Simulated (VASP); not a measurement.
# Shielding tensors and field gradients of MgF2 (Sellaite)

What are the shielding tensors of MgF2 (Sellaite)? The cell is of the rutile type, one of the forms listed for this formula. The start is a cell from a database of measured crystal structures.

Program: VASP 6.6.1. Level of theory: PBE; plane waves and PAW (Mg, F), in the first sound run; inputs show where later runs differ. Results are calculated unless marked as measured.

Most raw output is cut from this account.

## (1) Set-up

The structure is tetragonal, space group P4_2/mnm (No. 136). Conventional cell: a = 4.625 Å, b = 4.625 Å, c = 3.052 Å, α = 90.00°, β = 90.00°, γ = 90.00°. Nearest to Mg lie 6 F at 1.98 to 2.00 Å. Nearest to F lie 3 Mg at 1.98 to 2.00 Å. Farther neighbours and most contacts between anions are not listed.

## (2) Ground state

A ground-state run shows first whether the cell has a gap, which the response steps need; its size sets how fine their mesh has to be.

Input file INCAR:

```
SYSTEM = MgF2
PREC = Accurate
ENCUT = 520
EDIFF = 1E-07
NELM = 100
ISMEAR = 0
SIGMA = 0.01
LREAL = .FALSE.
ALGO = Normal
GGA = PE
NBANDS = 22
LORBIT = 11
LWAVE = .FALSE.
LCHARG = .FALSE.
KPAR = 2
```

Input file POSCAR:

```
MgF2
1.0
    4.6250000000      0.0000000000      0.0000000000
    0.0000000000      4.6250000000      0.0000000000
    0.0000000000      0.0000000000      3.0520000000
Mg F
2 4
Direct
    0.5000000000      0.5000000000      0.5000000000
    0.0000000000      0.0000000000      0.0000000000
    0.8030000000      0.1970000000      0.5000000000
    0.6970000000      0.6970000000      0.0000000000
    0.1970000000      0.8030000000      0.5000000000
    0.3030000000      0.3030000000      0.0000000000
```

Input file KPOINTS:

```
Automatic mesh
0
Gamma
4 4 6
0 0 0
```

Potentials, in the order of the species: Mg and F (PBE family, release 64).

Command:

```sh
$ mpirun -np 2 vasp_std
```

Run time: 20 s. Hardware: 2 MPI ranks of AMD EPYC 7R43, shared host; peak memory 0.31 GiB.

The gap is read on the k-mesh alone, so it is an upper bound where the band edges lie off the mesh.

A gap read on the k-mesh alone can miss the band edges.

Numbers from this step:

| Item | Value |
| --- | --- |
| free energy (TOTEN) | -31.51 eV |
| Fermi energy | -1.149 eV |
| pressure | 3.683 GPa |
| gap on the k-mesh | 7.091 eV |
| least direct gap on the k-mesh | 7.091 eV |

The cell has a gap of 7.09 eV on this mesh and a pressure of +3.7 GPa, which holds the misfit of the given cell and coordinates with this functional, and any error of cutoff, mesh and data sets.

## (3) Shielding tensors

This step: chemical shifts by linear response (GIPAW), PBE; plane waves and PAW (Mg, F) (VASP 6.6.1).

LCHIMAG computes the induced currents by linear response. It needs tightly converged orbitals and a cutoff well above the default; LEFG adds the field gradients at no cost.

Input file INCAR:

```
SYSTEM = MgF2
PREC = Accurate
ENCUT = 560
EDIFF = 1E-09
NELM = 100
ISMEAR = 0
SIGMA = 0.01
LREAL = .FALSE.
ALGO = Normal
GGA = PE
NBANDS = 22
LWAVE = .FALSE.
LCHARG = .FALSE.
KPAR = 2
LCHIMAG = .TRUE.
LEFG = .TRUE.
DQ = 0.001
ICHIBARE = 1
LNMR_SYM_RED = .TRUE.
```

POSCAR is that of step 2.

Input file KPOINTS:

```
Automatic mesh
0
Gamma
4 4 8
0 0 0
```

Command:

```sh
$ mpirun -np 2 vasp_std
```

Wall time 11 min (2 MPI ranks); peak memory 0.66 GiB.

This step gave:

| Item | Value |
| --- | --- |
| Fermi energy | -1.150 eV |
| pressure | 3.672 GPa |

Valence and core; the G = 0 term is that of a spherical sample. NMR shielding, by row:

```csv
atom,isotropic shielding (ppm),span (ppm),skew,isotropic shielding without the G = 0 term (ppm)
Mg1,577.5,12.66,-0.3805,569.1
Mg2,577.5,12.66,-0.3805,569.1
F3,362.1,34.41,0.1601,353.7
F4,362.1,34.41,0.1601,353.7
F5,362.1,34.41,0.1601,353.7
F6,362.1,34.41,0.1601,353.7
```

Electric field gradients, by row:

```csv
atom,Vxx (V/Å²),Vyy (V/Å²),Vzz (V/Å²),asymmetry
Mg1,-4.821,-1.636,6.457,0.493
Mg2,-4.821,-1.636,6.457,0.493
F3,32,16.13,-48.12,0.33
F4,32,16.13,-48.12,0.33
F5,32,16.13,-48.12,0.33
F6,32,16.13,-48.12,0.33
```

## (4) Another functional

This step: chemical shifts by linear response (GIPAW), LDA; plane waves and PAW (Mg, F) (VASP 6.6.1).

The functional is changed, to see how much the shieldings depend on it.

INCAR, as its differences from that of step 3:

```diff
@@ -9,3 +9,3 @@
 ALGO = Normal
-GGA = PE
+GGA = CA
 NBANDS = 22
```

POSCAR is that of step 3.

KPOINTS is that of step 3.

Command:

```sh
$ mpirun -np 2 vasp_std
```

The job ended after 10 min (2 MPI ranks; peak memory 0.66 GiB; 20 min of CPU time).

The PAW data sets were made with PBE, though LDA sets exist; this is a small mismatch.

Numbers from this step:

- free energy (TOTEN): -34.83 eV
- Fermi energy: -1.498 eV
- pressure: -4.843 GPa
- gap on the k-mesh: 6.772 eV
- least direct gap on the k-mesh: 6.772 eV

Valence and core; the G = 0 term is that of a spherical sample. NMR shielding, by row:

```csv
atom,isotropic shielding (ppm),span (ppm),skew,isotropic shielding without the G = 0 term (ppm)
Mg1,572,12.83,-0.4203,563.5
Mg2,572,12.83,-0.4203,563.5
F3,349.2,35.85,0.1626,340.6
F4,349.2,35.85,0.1626,340.6
F5,349.2,35.85,0.1626,340.6
F6,349.2,35.85,0.1626,340.6
```

Electric field gradients, by row:

```csv
atom,Vxx (V/Å²),Vyy (V/Å²),Vzz (V/Å²),asymmetry
Mg1,-4.913,-1.693,6.606,0.487
Mg2,-4.913,-1.693,6.606,0.487
F3,32.2,16.32,-48.52,0.327
F4,32.2,16.32,-48.52,0.327
F5,32.2,16.32,-48.52,0.327
F6,32.2,16.32,-48.52,0.327
```

Against the first run the largest change is -13.0 ppm, on F3.

## (5) Summary

This step: chemical shifts by linear response (GIPAW), PBE, LDA; plane waves and PAW (VASP 6.6.1).

Derived from the runs above.

Isotropic shieldings. Cost is wall time times ranks on a shared host. Shieldings by setting:

```csv
run,ENCUT (eV),k mesh,Mg1 a (ppm),F3 f (ppm),cost (core minutes)
first run,560,4x4x8,577.5,362.1,21.24
another functional,560,4x4x8,572,349.2,19.97
```

## (6) Results

```yaml
mg_isotropic_shielding: 577.5 ppm
f_isotropic_shielding: 362.1 ppm
```

At PBE the isotropic shieldings are Mg 577.5 ppm; F 362.1 ppm. The widest tensor is that of F3, with a span (largest less smallest principal value) of 34.4 ppm. The largest field gradient is Vzz = -48.1 V/Å² at F3. Against the first shielding run, the one with another functional moves the shieldings by at most 13 ppm. Shifts were not obtained, since a shift is the shielding of a reference compound, computed alike, less these values. The G = 0 term is the part set by the sample's shape, taken here for a sphere. No finer mesh was run. The cell is of the rutile type, one of the forms listed for this formula. The given cell is kept, although it stands at +3.7 GPa at PBE and ENCUT = 560 eV, which holds the mismatch of the given cell with this functional and any basis-set error.

[Lines on the potential files, build, host, timing and source positions are cut from VASP's logs without a mark.]

[Logs are printed without paths, hosts, clocks, repeated set-up lines and the standing remarks that a program may print on its own settings, such as how far it seeks lower states.]

[Hosts, paths, dates, database ids (printed as entryN), source tags and the programs' standing remarks are cut or masked in the printed files.]
